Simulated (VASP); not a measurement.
# B15As16 (a cell with a defect) in VASP: notebook, part 3 of 3

VASP 6.6.1. Earlier steps stand in the parts before.

**5. Single point, LDA**

Contents of INCAR:

```
PREC     = Accurate       # precision mode
ENCUT    = 420            # plane-wave cutoff, eV
EDIFF    = 1E-6           # SCF threshold, eV
ISMEAR   = -1             # smearing method
SIGMA    = 0.01           # smearing width, eV
LREAL    = Auto         
LASPH    = T              # aspherical terms in the spheres
NELM     = 120            # most SCF steps
ALGO     = Normal         # electronic algorithm
ISIF     = 2              # what is computed and relaxed
LWAVE    = F              # write WAVECAR
LCHARG   = T              # write CHGCAR
LELF     = T              # ELF
LVHAR    = T            
NELECT   = 128.0        
NBANDS   = 84             # bands
GGA_COMPAT= F
```

Contents of KPOINTS:

```
Automatic mesh
0
Gamma
  1 1 1
  0.25 0.25 0.25
```

Contents of POSCAR:

```
B15As16
1.0
   -4.8093418000      4.8093418000     -4.8093418000
    4.8093418000      4.8093418000      4.8093418000
    4.8093418000     -4.8093418000     -4.8093418000
B As
15 16
Direct
    0.0009383400      0.0040211600      0.7538968300
    0.5016837100      0.4976142600      0.7467650900
    0.0009330100      0.5047420800      0.2531721800
    0.0009392100      0.7508060700     -0.0000414900
    0.2548763600      0.0040201300      0.4999578800
    0.2548714000      0.2508095900      0.2531761900
    0.2477275200      0.4975990600      0.0006914500
    0.2477338100      0.7515537500      0.7467598500
    0.5002133200     -0.0031292100      0.2460282400
    0.5009322100      0.2508228600     -0.0000289000
    0.5009259400      0.7507998100      0.4999628600
    0.7470065400     -0.0031268400     -0.0007746300
    0.7541400200      0.2508020000      0.7538980600
    0.7541510500      0.5047422000      0.4999546100
    0.7470095500      0.7500947100      0.2460361200
    0.0009435800      0.0005243000      0.0010559300
    0.0009276900      0.2508059100      0.7421757600
    0.0009489000      0.4930296100      0.4999732000
    0.0009397800      0.7519033100      0.2496762200
    0.2512289600      0.0022059700      0.7502509300
    0.2431416300      0.2508095300      0.4999649900
    0.2512194000      0.5010920000      0.2513447200
    0.2495459700      0.7497088300     -0.0011387500
    0.5020330000      0.0005102600      0.4999585100
    0.5020323900      0.2508079100      0.2496758400
    0.4998451300      0.4994385100     -0.0011278600
    0.4998423100      0.7497157700      0.7485800700
    0.7587354100      0.0086186500      0.2577581000
    0.7506413200      0.2508089800      0.0010610200
    0.7523258700      0.5010929800      0.7502436300
    0.7506483100      0.7519058500      0.4999625400
```

Potentials or basis: VASP PAW LDA potentials, release 64 (B, As).

Started as:

```
cat potpaw_LDA.64/B/POTCAR potpaw_LDA.64/As/POTCAR > POTCAR
mpirun -np 1 vasp_std > vasp.out
```

OUTCAR:

```text
PREC = Accurate
   ENCUT = 420
   EDIFF = 1E-6
   ISMEAR = -1
   LREAL = Auto
   LASPH = T
   NELM = 120
   ISIF = 2
   NELECT = 128.0

 ion  position               nearest neighbor table
   1  0.001  0.004  0.754-  16 2.07  17 2.09  20 2.10  31 2.10
   2  0.502  0.498  0.747-  30 2.07  21 2.09  27 2.10  26 2.10
   3  0.001  0.505  0.253-  19 2.07  18 2.09  29 2.10  22 2.10
   4  0.001  0.751  1.000-  23 2.08  30 2.08  16 2.08  19 2.08
   5  0.255  0.004  0.500-  24 2.07  21 2.09  19 2.10  20 2.10
   6  0.255  0.251  0.253-  25 2.07  21 2.09  22 2.10  16 2.10
[... 8 lines left out ...]
  15  0.747  0.750  0.246-  26 2.07  28 2.09  31 2.10  19 2.10
  16  0.001  0.001  0.001-   1 2.07   4 2.08  12 2.10   6 2.10
  17  0.001  0.251  0.742-  13 2.09   1 2.09   7 2.09
  18  0.001  0.493  0.500-  14 2.09   8 2.09   3 2.09
  19  0.001  0.752  0.250-   3 2.07   4 2.08   5 2.10  15 2.10
  20  0.251  0.002  0.750-   8 2.07  10 2.08   1 2.10   5 2.10
  21  0.243  0.251  0.500-   6 2.09   5 2.09   2 2.09
  22  0.251  0.501  0.251-   7 2.07  11 2.08   6 2.10   3 2.10
  23  0.250  0.750  0.999-   9 2.07   4 2.08   8 2.10   7 2.10
  24  0.502  0.001  0.500-   5 2.07  11 2.08   9 2.10  13 2.10
  25  0.502  0.251  0.250-   6 2.07  10 2.08  14 2.10   9 2.10
  26  0.500  0.499  0.999-  15 2.07  10 2.08   7 2.10   2 2.10
  27  0.500  0.750  0.749-  12 2.07  11 2.08   2 2.10   8 2.10
  28  0.759  0.009  0.258-   9 2.09  15 2.09  12 2.09
  29  0.751  0.251  0.001-  13 2.07  10 2.08   3 2.10  12 2.10
  30  0.752  0.501  0.750-   2 2.07   4 2.08  14 2.10  13 2.10
  31  0.751  0.752  0.500-  14 2.07  11 2.08  15 2.10   1 2.10

  LATTYP: Found a body centered cubic cell.
 ALAT       =     9.6186836000

  Lattice vectors:

 A1 = (  -4.8093418000,   4.8093418000,  -4.8093418000)
 A2 = (   4.8093418000,   4.8093418000,   4.8093418000)
 A3 = (   4.8093418000,  -4.8093418000,  -4.8093418000)

Analysis of symmetry for initial positions (statically):
=====================================================================
 Subroutine PRICEL returns:
 Original cell was already a primitive cell.

 Routine SETGRP: Setting up the symmetry group for a
 body centered cubic supercell.

[... 178 lines left out ...]
   LHFCALC =     F    Hartree Fock is set to
   AEXX    =    0.0000 exact exchange contribution
   IVDW    =     0    specifies the selected vdW correction
   LEPSILON=     F    determine dielectric tensor
   LRPA    =     F    only Hartree local field effects (RPA)
 non-spin polarized calculation
  energy-cutoff  :      420.00
  volume of cell :      444.96
 maximum number of plane-waves:      8676
 NGX is ok and might be reduce to    56
   NGX = 27   NGY = 27   NGZ = 27

 number of electron     127.9999997 magnetization

 Free energy of the ion-electron system (eV)
  ---------------------------------------------------
  ext. energy  EPLUGINS =         0.00000000
  ---------------------------------------------------
  free energy    TOTEN  =      -176.05935540 eV

  energy without entropy =     -176.05935540  energy(sigma->0) =     -176.05935540

 E-fermi :   6.3208     XC(G=0): -10.6970

 val. band max:        6.0559062573   @ k =   0.2500   0.2500   0.2500
 cond. band min:       7.8630665327   @ k =   0.2500   0.2500   0.2500
 fundamental gap:      1.8071602753
 Fermi energy:         6.3207664248

 k-point     1 :       0.2500    0.2500    0.2500
  band No.  band energies     occupation
      1      -8.5774      2.00000
      2      -8.5774      2.00000
      3      -8.5773      2.00000
      4      -8.0532      2.00000
      5      -6.4493      2.00000
      6      -6.4493      2.00000
[... 68 lines left out ...]
     75       8.2258      0.00000
     76       8.4493      0.00000
 [bands above 76 left out]

------------------------ aborting loop because EDIFF is reached ----------------------------------------

  FORCE on cell =-STRESS in cart. coord.  units (eV):
  Direction    XX          YY          ZZ          XY          YZ          ZX
  --------------------------------------------------------------------------------------
  -------------------------------------------------------------------------------------
  Total       16.9336282     16.9532957     16.9325828     -0.0063036     -0.0036838      0.0305096
  in kB       60.9738588     61.0446766     60.9700946     -0.0226976     -0.0132646      0.1098576
  external PRESSURE =      60.9962100 kB  Pullay stress =       0.0000000 kB

 VOLUME and BASIS-vectors are now :
 -----------------------------------------------------------------------------
  energy-cutoff  :      420.00
  volume of cell :      444.96
      direct lattice vectors                 reciprocal lattice vectors
    -4.809341800  4.809341800 -4.809341800     0.000000000  0.103964330 -0.103964330
     4.809341800  4.809341800  4.809341800     0.103964330  0.103964330  0.000000000
     4.809341800 -4.809341800 -4.809341800     0.103964330  0.000000000 -0.103964330

 POSITION                                       TOTAL-FORCE (eV/Angst)
 -----------------------------------------------------------------------------------
      3.64057     -3.60190     -3.61092        -0.004864     -0.004613     -0.001862
      3.57188      1.21452     -3.61102         0.004802     -0.000801     -0.000807
      3.64058      1.21437      1.20540        -0.005152      0.000613      0.002416
      8.41551     -1.19374     -1.20278         0.000550     -0.002260      0.000442
      1.19801     -1.15935     -3.61092        -0.002076     -0.007432     -0.002187
      1.19808      1.21438     -1.23715        -0.002351      0.000698      0.005400
[... 23 lines left out ...]
      2.39991      2.41994     -4.81644         0.011671      0.009776     -0.006976
      2.41054      4.82181     -2.39844         0.010265     -0.007932      0.009580
 -----------------------------------------------------------------------------------
    total drift:                               -0.005202      0.058243     -0.010078

  FREE ENERGIE OF THE ION-ELECTRON SYSTEM (eV)
  ---------------------------------------------------
  free  energy   TOTEN  =      -176.0593553961 eV

  energy  without entropy=     -176.0593553961  energy(sigma->0) =     -176.05935540
```

OSZICAR:

```text
N       E                     dE             d eps       ncg     rms          rms(c)
DAV:   1     0.417777963952E+03    0.41778E+03   -0.47568E+04   168   0.112E+03
DAV:   2    -0.148055627004E+03   -0.56583E+03   -0.53365E+03   212   0.201E+02
DAV:   3    -0.187326602140E+03   -0.39271E+02   -0.38708E+02   208   0.526E+01
DAV:   4    -0.188020990502E+03   -0.69439E+00   -0.68787E+00   200   0.715E+00
DAV:   5    -0.188041890826E+03   -0.20900E-01   -0.20881E-01   208   0.107E+00    0.200E+01
DAV:   6    -0.177502660241E+03    0.10539E+02   -0.24877E+01   192   0.112E+01    0.955E+00
DAV:   7    -0.176274071743E+03    0.12286E+01   -0.34610E+00   208   0.445E+00    0.346E+00
DAV:   8    -0.176063461745E+03    0.21061E+00   -0.38110E-01   208   0.160E+00    0.809E-01
DAV:   9    -0.176059151894E+03    0.43099E-02   -0.26173E-02   200   0.447E-01    0.240E-01
DAV:  10    -0.176059335867E+03   -0.18397E-03   -0.29593E-03   192   0.127E-01    0.756E-02
DAV:  11    -0.176059345230E+03   -0.93639E-05   -0.26252E-04   208   0.455E-02    0.300E-02
DAV:  12    -0.176059354886E+03   -0.96552E-05   -0.24162E-05   200   0.133E-02    0.104E-02
DAV:  13    -0.176059355396E+03   -0.51054E-06   -0.18920E-06   144   0.429E-03
   1 F= -.17605936E+03 E0= -.17605936E+03  d E =-.516005E-11
```

stdout:

```text
POSCAR found type information on POSCAR B As
 POSCAR found :  2 types and      31 ions
 scaLAPACK will be used
 LDA part: xc-table for (Slater(with rela. corr.)+CA(PZ))
 , standard interpolation
 POSCAR, INCAR and KPOINTS ok, starting setup
 FFT: planning ... GRIDC
 FFT: planning ... GRID_SOFT
 FFT: planning ... GRID
 WAVECAR not read
 entering main loop
 the old and the new charge density differ
 old charge density:   125.00000 new  128.00000
    0.200E+01
```

It took 50 s on 1 thread of AMD EPYC 7R43 (Zen 3), shared host; peak memory 0.28 GiB.

What came out:

| Property | Result |
| --- | --- |
| Free energy | -176.0594 eV |
| Largest force | 0.104 eV/Å |

Forces in eV/Å, atoms in the order of the input:
```
B   -0.005 -0.005 -0.002
B    0.005 -0.001 -0.001
B   -0.005  0.001  0.002
B    0.001 -0.002  0.000
B   -0.002 -0.007 -0.002
B   -0.002  0.001  0.005
B    0.002  0.004 -0.001
B    0.002  0.000 -0.005
B    0.005 -0.004  0.003
B   -0.001 -0.002  0.000
B    0.000 -0.001  0.000
B   -0.001  0.003  0.002
B    0.003 -0.004  0.005
B    0.003 -0.008  0.002
B   -0.002 -0.004 -0.004
As  -0.010 -0.005 -0.021
As   0.055 -0.063 -0.054
As   0.062  0.057  0.062
As  -0.010  0.011  0.009
As   0.009  0.011 -0.011
As  -0.061  0.058 -0.062
As   0.015  0.019 -0.015
As   0.006 -0.004  0.017
As  -0.010 -0.011 -0.010
As  -0.007  0.010  0.012
As  -0.020 -0.004 -0.010
As  -0.014  0.019  0.014
As  -0.055 -0.064  0.055
As   0.019 -0.004  0.006
As   0.012  0.010 -0.007
As   0.010 -0.008  0.010
```

Levels at points of the mesh, in eV from the Fermi level:
```
           k point  band 60  band 61  band 62  band 63  band 64  band 65  band 66  band 67  band 68  band 69
(0.25, 0.25, 0.25)    -1.71    -1.71    -0.26    -0.26    -0.26     1.54     1.54     1.54     1.72     1.72
```

Caveat: the k points lie up to 0.92 Å⁻¹ apart; the cell carries a net charge on a neutralising background, which shifts energy and pressure; the cell is charged against a uniform background, so pressure and absolute levels hang on convention.

**6. Single point, r2SCAN**

Contents of POSCAR:

```
B15As16
1.0
   -4.8093418000      4.8093418000     -4.8093418000
    4.8093418000      4.8093418000      4.8093418000
    4.8093418000     -4.8093418000     -4.8093418000
B As
15 16
Direct
    0.0008763300      0.0005752100      0.7496581000
    0.0001450500      0.2466266300      0.4957339000
    0.0008543400      0.5005526800      0.2496717800
    0.0015697600      0.7473327600     -0.0035649400
    0.2469285800     -0.0001471300      0.4957188800
    0.2469296700      0.2466330200      0.2489558700
    0.2540880000      0.5005583600      0.0036207100
    0.2540611900      0.7544875600      0.7496656300
    0.5008659000      0.0005630500      0.2496577200
    0.5008775500      0.2537667900      0.0035971100
    0.5008715400      0.7545047800      0.5029168100
    0.7476584700      0.0012654300     -0.0035506000
    0.7548033500      0.2537787800      0.7496653200
    0.7547919000      0.5005677100      0.5028846400
    0.7476168600      0.7473098500      0.2503495200
   -0.0002243100     -0.0005335700     -0.0017270600
    0.0019670300      0.2502716600      0.7496711700
    0.0019543500      0.5005550900      0.4993806400
   -0.0002424700      0.7491608200      0.2485622600
    0.2505774500      0.0016570500      0.7496587800
    0.2586448600      0.2583518100      0.5074498500
    0.2505631200      0.5005638100      0.2507832900
    0.2522595400      0.7508533100     -0.0000345500
    0.5008691300      0.0016638700      0.4993622500
    0.5008629800      0.2502834300      0.2507628400
    0.5008481800      0.5005578200     -0.0081269000
    0.5008811100      0.7427875800      0.7496737600
    0.7494813900     -0.0005452400      0.2485662200
    0.7511505400      0.2519334100     -0.0000479100
    0.7430869000      0.5005573300      0.7496723700
    0.7511637100      0.7508644700      0.5010573900
```

Contents of INCAR.step1:

```
SYSTEM = B15As16
ALGO     = Normal         ! electronic algorithm
EDIFF    = 1E-5           ! SCF threshold, eV
ENCUT    = 460            ! plane-wave cutoff, eV
GGA      = PE             ! functional
GGA_COMPAT= .FALSE.      
ISMEAR   = -1             ! smearing method
LASPH    = .TRUE.         ! aspherical terms in the spheres
LCHARG   = .FALSE.        ! write CHGCAR
LREAL    = Auto         
LWAVE    = .TRUE.         ! write WAVECAR
NBANDS   = 84             ! bands
NELECT   = 128.0        
NELM     = 120            ! most SCF steps
PREC     = Accurate       ! precision mode
SIGMA    = 0.01           ! smearing width, eV
```

Contents of INCAR.step2:

```
SYSTEM = B15As16
ALGO     = Normal         ! electronic algorithm
EDIFF    = 1E-6           ! SCF threshold, eV
ENCUT    = 460            ! plane-wave cutoff, eV
GGA_COMPAT= .FALSE.      
ISIF     = 2              ! what is computed and relaxed
ISMEAR   = -1             ! smearing method
ISTART   = 1            
LASPH    = .TRUE.         ! aspherical terms in the spheres
LCHARG   = .FALSE.        ! write CHGCAR
LMIXTAU  = .TRUE.       
LREAL    = Auto         
LWAVE    = .FALSE.        ! write WAVECAR
METAGGA  = R2SCAN         ! meta-GGA
NBANDS   = 84             ! bands
NELECT   = 128.0        
NELM     = 120            ! most SCF steps
PREC     = Accurate       ! precision mode
SIGMA    = 0.01           ! smearing width, eV
```

KPOINTS is that of step 5.

Potentials or basis: VASP PAW PBE potentials, release 64 (B, As).

Started as:

```
cat potpaw_PBE.64/B/POTCAR potpaw_PBE.64/As/POTCAR > POTCAR
cp INCAR.step1 INCAR
mpirun -np 1 vasp_std > vasp.out
cp INCAR.step2 INCAR
mpirun -np 1 vasp_std > vasp.out
```

Wall time 4.6 min (1 thread of AMD EPYC 7R43 (Zen 3), shared host); peak memory 0.5 GiB.

The run converged. Its results:

```
Free energy   : -325.8672 eV
Largest force : 0.182 eV/Å
```

Forces on the atoms (eV/Å):
```
B   -0.001  0.001 -0.001
B   -0.028  0.023 -0.023
B   -0.001  0.003  0.000
B   -0.028 -0.021  0.021
B    0.022  0.022  0.027
B    0.021 -0.028 -0.022
B   -0.022  0.023 -0.027
B   -0.024  0.031 -0.024
B   -0.001  0.003  0.000
B    0.030  0.023  0.024
B    0.026 -0.019 -0.020
B   -0.021 -0.020  0.029
B    0.022  0.028  0.022
B    0.022 -0.021 -0.029
B   -0.020 -0.027  0.020
As  -0.001  0.012  0.002
As  -0.002 -0.015 -0.001
As  -0.002  0.001  0.015
As  -0.001 -0.004 -0.015
As   0.003 -0.015  0.002
As  -0.105 -0.105  0.105
As   0.002 -0.003  0.014
As   0.015  0.001 -0.001
As  -0.013  0.000  0.002
As  -0.015 -0.004 -0.003
As   0.103 -0.105 -0.106
As   0.105  0.103  0.105
As   0.017 -0.004  0.002
As   0.002  0.002 -0.015
As  -0.105  0.106 -0.103
As   0.001  0.011 -0.001
```

Levels at points of the mesh, in eV from the Fermi level:
| k point | band 60 | band 61 | band 62 | band 63 | band 64 | band 65 | band 66 | band 67 | band 68 | band 69 |
| --- | --- | --- | --- | --- | --- | --- | --- | --- | --- | --- |
| (0.25, 0.25, 0.25) | -1.80 | -1.80 | -0.29 | -0.29 | -0.29 | 1.84 | 1.84 | 1.84 | 2.01 | 2.01 |

Caveat: the k points lie up to 0.92 Å⁻¹ apart; the cell carries a net charge on a neutralising background, which shifts energy and pressure; the cell is charged against a uniform background, so pressure and absolute levels hang on convention; the PAW data sets were made with another functional, which shifts forces and pressure a little.
